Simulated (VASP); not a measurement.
# Tl: molecular dynamics, part 2 of 3

What do the atoms of Tl do when heated? The start is a computed cell from the Materials Project.

VASP 6.6.1; LDA; plane waves and PAW (Tl).

So far. Step 2 (Relax the host): The run ended after 11 ionic steps, 0.195 eV below its first step, once forces and stress met EDIFFG = -0.02. Step 3 (Relax the host again, on a new basis): The start already met the threshold, so nothing moved.

## 4. Molecular dynamics

System of this step: Tl. Symmetry: P6_3/mmc, No. 194, hexagonal system. The conventional cell has a = 3.278 Å, b = 3.278 Å, c = 11.793 Å, α = 90.00°, β = 90.00°, γ = 120.00°. Tl has 12 Tl at 3.28 to 3.50 Å nearest. Nearest to Tl lie 12 Tl at 3.28 to 3.50 Å.

Few k-points, a looser threshold and, at fixed cell, a modest cutoff make many steps affordable, at some cost in the accuracy of forces and more in that of pressure. The electronic smearing is set to the highest ionic temperature of the stage, and to no less than 300 K.

INCAR

```
SYSTEM = Tl
PREC = Normal
ENCUT = 220
EDIFF = 1E-04
NELM = 120
ISMEAR = -1
SIGMA = 0.0603
LREAL = Auto
ALGO = VeryFast
GGA = CA
NBANDS = 80
LWAVE = .FALSE.
LCHARG = .FALSE.
KPAR = 4
LASPH = .TRUE.
IBRION = 0
NSW = 120
POTIM = 2
TEBEG = 700
TEEND = 700
ISYM = 0
ISIF = 2
NELMIN = 4
MAXMIX = 40
NBLOCK = 1
RANDOM_SEED = 769862 0 0
NWRITE = 1
MDALGO = 1
ANDERSEN_PROB = 0.1
```

POSCAR

```
Tl
1.0
    9.8347666779      0.0000000000      0.0000000000
   -4.9173833388      8.5171577829      0.0000000000
    0.0000000000      0.0000000000     11.7927473791
Tl
36
Direct
    0.2222222222      0.1111111111      0.7500000000
    0.2222222222      0.4444444444      0.7500000000
    0.2222222222      0.7777777778      0.7500000000
    0.5555555556      0.1111111111      0.7500000000
    0.5555555556      0.4444444444      0.7500000000
    0.5555555556      0.7777777778      0.7500000000
    0.8888888889      0.1111111111      0.7500000000
    0.8888888889      0.4444444444      0.7500000000
    0.8888888889      0.7777777778      0.7500000000
    0.0000000000      0.0000000000      0.5000000000
    0.0000000000      0.3333333333      0.5000000000
    0.0000000000      0.6666666667      0.5000000000
    0.3333333333      0.0000000000      0.5000000000
    0.3333333333      0.3333333333      0.5000000000
    0.3333333333      0.6666666667      0.5000000000
    0.6666666667      0.0000000000      0.5000000000
    0.6666666667      0.3333333333      0.5000000000
    0.6666666667      0.6666666667      0.5000000000
    0.1111111111      0.2222222222      0.2500000000
    0.1111111111      0.5555555556      0.2500000000
    0.1111111111      0.8888888889      0.2500000000
    0.4444444444      0.2222222222      0.2500000000
    0.4444444444      0.5555555556      0.2500000000
    0.4444444444      0.8888888889      0.2500000000
    0.7777777778      0.2222222222      0.2500000000
    0.7777777778      0.5555555556      0.2500000000
    0.7777777778      0.8888888889      0.2500000000
    0.0000000000      0.0000000000      0.0000000000
    0.0000000000      0.3333333333      0.0000000000
    0.0000000000      0.6666666667      0.0000000000
    0.3333333333      0.0000000000      0.0000000000
    0.3333333333      0.3333333333      0.0000000000
    0.3333333333      0.6666666667      0.0000000000
    0.6666666667      0.0000000000      0.0000000000
    0.6666666667      0.3333333333      0.0000000000
    0.6666666667      0.6666666667      0.0000000000
```

KPOINTS

```
Automatic mesh
0
Gamma
2 2 2
0 0 0
```

Potentials, in the order of the species: Tl (LDA family, release 64).

Started as:

```
$ mpirun -np 4 vasp_std
```

The log of the run:

```text
[banner, memory and clock lines left out]
running    4 mpi-ranks, on    1 nodes
 distrk:  each k-point on    1 cores,    4 groups
 distr:  one band on    1 cores,    1 groups

 POSCAR found type information on POSCAR Tl
 POSCAR found :  1 types and      36 ions
 LDA part: xc-table for (Slater(with rela. corr.)+CA(PZ))
 , standard interpolation
 POSCAR, INCAR and KPOINTS ok, starting setup
 FFT: planning ... GRIDC
 FFT: planning ... GRID_SOFT
 FFT: planning ... GRID
 WAVECAR not read
 prediction of wavefunctions initialized - no I/O
 entering main loop
       N       E                     dE             d eps       ncg     rms          rms(c)
RMM:   1     0.467667740494E+03    0.46767E+03   -0.12058E+04   640   0.406E+02
RMM:   2     0.551310734714E+02   -0.41254E+03   -0.39438E+03   640   0.112E+02
RMM:   3    -0.451532996306E+02   -0.10028E+03   -0.98359E+02   640   0.594E+01
RMM:   4    -0.830943242979E+02   -0.37941E+02   -0.30864E+02   640   0.384E+01
RMM:   5    -0.976860189802E+02   -0.14592E+02   -0.10760E+02   640   0.195E+01
RMM:   6    -0.102878235648E+03   -0.51922E+01   -0.42587E+01   640   0.136E+01
RMM:   7    -0.104793384261E+03   -0.19151E+01   -0.17809E+01   640   0.757E+00
RMM:   8    -0.105677087164E+03   -0.88370E+00   -0.78328E+00   640   0.551E+00
RMM:   9    -0.106348776298E+03   -0.67169E+00   -0.64507E+00  1542   0.324E+00
RMM:  10    -0.106440027200E+03   -0.91251E-01   -0.72024E-01  1548   0.111E+00
RMM:  11    -0.106458131459E+03   -0.18104E-01   -0.12742E-01  1603   0.393E-01
RMM:  12    -0.106462581508E+03   -0.44500E-02   -0.42845E-02  1300   0.123E-01    0.377E+00
RMM:  13    -0.105919954393E+03    0.54263E+00   -0.56830E-02  1297   0.500E-01    0.229E+00
RMM:  14    -0.105586713968E+03    0.33324E+00   -0.22297E-01  1517   0.100E+00    0.161E-01
RMM:  15    -0.105589743137E+03   -0.30292E-02   -0.10718E-02  1514   0.298E-01    0.105E-01
RMM:  16    -0.105590467660E+03   -0.72452E-03   -0.29682E-03  1377   0.114E-01    0.252E-02
RMM:  17    -0.105590537863E+03   -0.70203E-04   -0.61167E-04  1099   0.553E-02
      1 T=   700. E= -.10242365E+03 F= -.10559054E+03 E0= -.10545243E+03  EK= 0.31669E+01 SP= 0.00E+00 SK= 0.00E+00
 bond charge predicted
       N       E                     dE             d eps       ncg     rms          rms(c)
RMM:   1    -0.105587419265E+03    0.30484E-02   -0.12133E-01  1280   0.836E-01    0.851E-02
RMM:   2    -0.105589456601E+03   -0.20373E-02   -0.24992E-02  1282   0.301E-01    0.275E-02
RMM:   3    -0.105589985512E+03   -0.52891E-03   -0.55918E-03  1643   0.146E-01    0.208E-02
RMM:   4    -0.105589996040E+03   -0.10529E-04   -0.57433E-04   975   0.491E-02
      2 T=   579. E= -.10297240E+03 F= -.10559000E+03 E0= -.10545192E+03  EK= 0.26176E+01 SP= 0.00E+00 SK= 0.00E+00
[... from here on, the cycles between the ionic steps are left out ...]
      3 T=   507. E= -.10329378E+03 F= -.10558787E+03 E0= -.10544989E+03  EK= 0.22941E+01 SP= 0.00E+00 SK= 0.00E+00
      5 T=   524. E= -.10321172E+03 F= -.10558080E+03 E0= -.10544314E+03  EK= 0.23691E+01 SP= 0.00E+00 SK= 0.00E+00
      7 T=   503. E= -.10329726E+03 F= -.10557253E+03 E0= -.10543532E+03  EK= 0.22753E+01 SP= 0.00E+00 SK= 0.00E+00
      9 T=   667. E= -.10254614E+03 F= -.10556172E+03 E0= -.10542517E+03  EK= 0.30156E+01 SP= 0.00E+00 SK= 0.00E+00
     11 T=   668. E= -.10252405E+03 F= -.10554400E+03 E0= -.10540820E+03  EK= 0.30200E+01 SP= 0.00E+00 SK= 0.00E+00
     13 T=   692. E= -.10239320E+03 F= -.10552291E+03 E0= -.10538808E+03  EK= 0.31297E+01 SP= 0.00E+00 SK= 0.00E+00
     15 T=   636. E= -.10261984E+03 F= -.10549826E+03 E0= -.10536438E+03  EK= 0.28784E+01 SP= 0.00E+00 SK= 0.00E+00
     17 T=   658. E= -.10248886E+03 F= -.10546663E+03 E0= -.10533388E+03  EK= 0.29778E+01 SP= 0.00E+00 SK= 0.00E+00
     19 T=   583. E= -.10279225E+03 F= -.10542944E+03 E0= -.10529789E+03  EK= 0.26372E+01 SP= 0.00E+00 SK= 0.00E+00
     21 T=   595. E= -.10270098E+03 F= -.10539248E+03 E0= -.10526209E+03  EK= 0.26915E+01 SP= 0.00E+00 SK= 0.00E+00
     23 T=   706. E= -.10216842E+03 F= -.10536031E+03 E0= -.10523144E+03  EK= 0.31919E+01 SP= 0.00E+00 SK= 0.00E+00
     25 T=   658. E= -.10234272E+03 F= -.10531934E+03 E0= -.10519242E+03  EK= 0.29766E+01 SP= 0.00E+00 SK= 0.00E+00
     27 T=   686. E= -.10216619E+03 F= -.10526901E+03 E0= -.10514422E+03  EK= 0.31028E+01 SP= 0.00E+00 SK= 0.00E+00
     29 T=   665. E= -.10221053E+03 F= -.10521754E+03 E0= -.10509486E+03  EK= 0.30070E+01 SP= 0.00E+00 SK= 0.00E+00
     31 T=   611. E= -.10241517E+03 F= -.10517791E+03 E0= -.10505733E+03  EK= 0.27627E+01 SP= 0.00E+00 SK= 0.00E+00
     33 T=   583. E= -.10250423E+03 F= -.10514055E+03 E0= -.10502195E+03  EK= 0.26363E+01 SP= 0.00E+00 SK= 0.00E+00
     35 T=   656. E= -.10214558E+03 F= -.10511336E+03 E0= -.10499621E+03  EK= 0.29678E+01 SP= 0.00E+00 SK= 0.00E+00
     37 T=   562. E= -.10254067E+03 F= -.10508141E+03 E0= -.10496551E+03  EK= 0.25407E+01 SP= 0.00E+00 SK= 0.00E+00
     39 T=   622. E= -.10225160E+03 F= -.10506373E+03 E0= -.10494937E+03  EK= 0.28121E+01 SP= 0.00E+00 SK= 0.00E+00
     41 T=   646. E= -.10211997E+03 F= -.10504272E+03 E0= -.10493027E+03  EK= 0.29228E+01 SP= 0.00E+00 SK= 0.00E+00
     43 T=   612. E= -.10225565E+03 F= -.10502331E+03 E0= -.10491225E+03  EK= 0.27677E+01 SP= 0.00E+00 SK= 0.00E+00
     45 T=   595. E= -.10232070E+03 F= -.10501137E+03 E0= -.10490089E+03  EK= 0.26907E+01 SP= 0.00E+00 SK= 0.00E+00
     47 T=   683. E= -.10191001E+03 F= -.10499959E+03 E0= -.10488927E+03  EK= 0.30896E+01 SP= 0.00E+00 SK= 0.00E+00
     49 T=   684. E= -.10188679E+03 F= -.10498175E+03 E0= -.10487140E+03  EK= 0.30950E+01 SP= 0.00E+00 SK= 0.00E+00
     51 T=   841. E= -.10115803E+03 F= -.10496366E+03 E0= -.10485253E+03  EK= 0.38056E+01 SP= 0.00E+00 SK= 0.00E+00
     53 T=   809. E= -.10127287E+03 F= -.10493329E+03 E0= -.10482191E+03  EK= 0.36604E+01 SP= 0.00E+00 SK= 0.00E+00
     55 T=   729. E= -.10159407E+03 F= -.10489259E+03 E0= -.10478088E+03  EK= 0.32985E+01 SP= 0.00E+00 SK= 0.00E+00
     57 T=   720. E= -.10161032E+03 F= -.10486861E+03 E0= -.10475631E+03  EK= 0.32583E+01 SP= 0.00E+00 SK= 0.00E+00
     59 T=   704. E= -.10165829E+03 F= -.10484434E+03 E0= -.10473145E+03  EK= 0.31860E+01 SP= 0.00E+00 SK= 0.00E+00
     61 T=   564. E= -.10229411E+03 F= -.10484475E+03 E0= -.10473076E+03  EK= 0.25506E+01 SP= 0.00E+00 SK= 0.00E+00
     63 T=   588. E= -.10219223E+03 F= -.10485079E+03 E0= -.10473574E+03  EK= 0.26586E+01 SP= 0.00E+00 SK= 0.00E+00
     65 T=   635. E= -.10197002E+03 F= -.10484308E+03 E0= -.10472689E+03  EK= 0.28731E+01 SP= 0.00E+00 SK= 0.00E+00
     67 T=   667. E= -.10181604E+03 F= -.10483493E+03 E0= -.10471790E+03  EK= 0.30189E+01 SP= 0.00E+00 SK= 0.00E+00
     69 T=   698. E= -.10167043E+03 F= -.10482609E+03 E0= -.10470862E+03  EK= 0.31557E+01 SP= 0.00E+00 SK= 0.00E+00
     71 T=   673. E= -.10177715E+03 F= -.10482038E+03 E0= -.10470307E+03  EK= 0.30432E+01 SP= 0.00E+00 SK= 0.00E+00
     73 T=   795. E= -.10121414E+03 F= -.10481065E+03 E0= -.10469405E+03  EK= 0.35965E+01 SP= 0.00E+00 SK= 0.00E+00
     75 T=   754. E= -.10138388E+03 F= -.10479475E+03 E0= -.10467903E+03  EK= 0.34109E+01 SP= 0.00E+00 SK= 0.00E+00
     77 T=   710. E= -.10154695E+03 F= -.10476123E+03 E0= -.10464659E+03  EK= 0.32143E+01 SP= 0.00E+00 SK= 0.00E+00
     79 T=   769. E= -.10123992E+03 F= -.10471721E+03 E0= -.10460385E+03  EK= 0.34773E+01 SP= 0.00E+00 SK= 0.00E+00
     81 T=   763. E= -.10121604E+03 F= -.10466733E+03 E0= -.10455535E+03  EK= 0.34513E+01 SP= 0.00E+00 SK= 0.00E+00
     83 T=   619. E= -.10183503E+03 F= -.10463507E+03 E0= -.10452393E+03  EK= 0.28000E+01 SP= 0.00E+00 SK= 0.00E+00
     85 T=   607. E= -.10185422E+03 F= -.10460035E+03 E0= -.10449001E+03  EK= 0.27461E+01 SP= 0.00E+00 SK= 0.00E+00
     87 T=   564. E= -.10201485E+03 F= -.10456545E+03 E0= -.10445599E+03  EK= 0.25506E+01 SP= 0.00E+00 SK= 0.00E+00
     89 T=   555. E= -.10201984E+03 F= -.10452946E+03 E0= -.10442106E+03  EK= 0.25096E+01 SP= 0.00E+00 SK= 0.00E+00
     91 T=   532. E= -.10209774E+03 F= -.10450428E+03 E0= -.10439720E+03  EK= 0.24065E+01 SP= 0.00E+00 SK= 0.00E+00
     93 T=   563. E= -.10193995E+03 F= -.10448653E+03 E0= -.10438024E+03  EK= 0.25466E+01 SP= 0.00E+00 SK= 0.00E+00
     95 T=   781. E= -.10095006E+03 F= -.10448240E+03 E0= -.10437635E+03  EK= 0.35323E+01 SP= 0.00E+00 SK= 0.00E+00
     97 T=   684. E= -.10137421E+03 F= -.10446648E+03 E0= -.10436051E+03  EK= 0.30923E+01 SP= 0.00E+00 SK= 0.00E+00
     99 T=   678. E= -.10137736E+03 F= -.10444692E+03 E0= -.10434090E+03  EK= 0.30696E+01 SP= 0.00E+00 SK= 0.00E+00
    101 T=   649. E= -.10149374E+03 F= -.10443128E+03 E0= -.10432489E+03  EK= 0.29375E+01 SP= 0.00E+00 SK= 0.00E+00
    103 T=   617. E= -.10162427E+03 F= -.10441391E+03 E0= -.10430687E+03  EK= 0.27896E+01 SP= 0.00E+00 SK= 0.00E+00
    105 T=   646. E= -.10149008E+03 F= -.10441270E+03 E0= -.10430478E+03  EK= 0.29226E+01 SP= 0.00E+00 SK= 0.00E+00
    107 T=   762. E= -.10096654E+03 F= -.10441605E+03 E0= -.10430790E+03  EK= 0.34495E+01 SP= 0.00E+00 SK= 0.00E+00
    109 T=   741. E= -.10106011E+03 F= -.10441424E+03 E0= -.10430598E+03  EK= 0.33541E+01 SP= 0.00E+00 SK= 0.00E+00
    111 T=   731. E= -.10109911E+03 F= -.10440784E+03 E0= -.10429979E+03  EK= 0.33087E+01 SP= 0.00E+00 SK= 0.00E+00
    113 T=   730. E= -.10108740E+03 F= -.10439201E+03 E0= -.10428422E+03  EK= 0.33046E+01 SP= 0.00E+00 SK= 0.00E+00
    115 T=   631. E= -.10152253E+03 F= -.10437788E+03 E0= -.10427061E+03  EK= 0.28554E+01 SP= 0.00E+00 SK= 0.00E+00
    117 T=   669. E= -.10133624E+03 F= -.10436463E+03 E0= -.10425732E+03  EK= 0.30284E+01 SP= 0.00E+00 SK= 0.00E+00
    119 T=   645. E= -.10143484E+03 F= -.10435286E+03 E0= -.10424535E+03  EK= 0.29180E+01 SP= 0.00E+00 SK= 0.00E+00
 bond charge predicted
 prediction of wavefunctions
       N       E                     dE             d eps       ncg     rms          rms(c)
RMM:   1    -0.104350055280E+03    0.28002E-02   -0.18900E-02  1280   0.333E-01    0.336E-02
RMM:   2    -0.104350367533E+03   -0.31225E-03   -0.38247E-03  1296   0.119E-01    0.108E-02
RMM:   3    -0.104350438684E+03   -0.71150E-04   -0.78155E-04  1227   0.565E-02    0.580E-03
RMM:   4    -0.104350445971E+03   -0.72870E-05   -0.11113E-04   820   0.248E-02
    120 T=   650. E= -.10141033E+03 F= -.10435045E+03 E0= -.10424290E+03  EK= 0.29401E+01 SP= 0.00E+00 SK= 0.00E+00
 bond charge predicted
 prediction of wavefunctions
 wavefunctions rotated
```

Elapsed: 27 min, on 4 MPI ranks of AMD EPYC 7R43, shared host; peak memory 1.8 GiB.

[end of part 2 of 3]

[Lines on the potential files, build, host, timing and source positions are cut from VASP's logs without a mark.]

[Logs are printed without paths, hosts, clocks, repeated set-up lines and the standing remarks that a program may print on its own settings, such as how far it seeks lower states.]

[Hosts, paths, dates, database ids (printed as entryN), source tags and the programs' standing remarks are cut or masked in the printed files.]

[Runs that stopped without an error message from VASP are left out.]
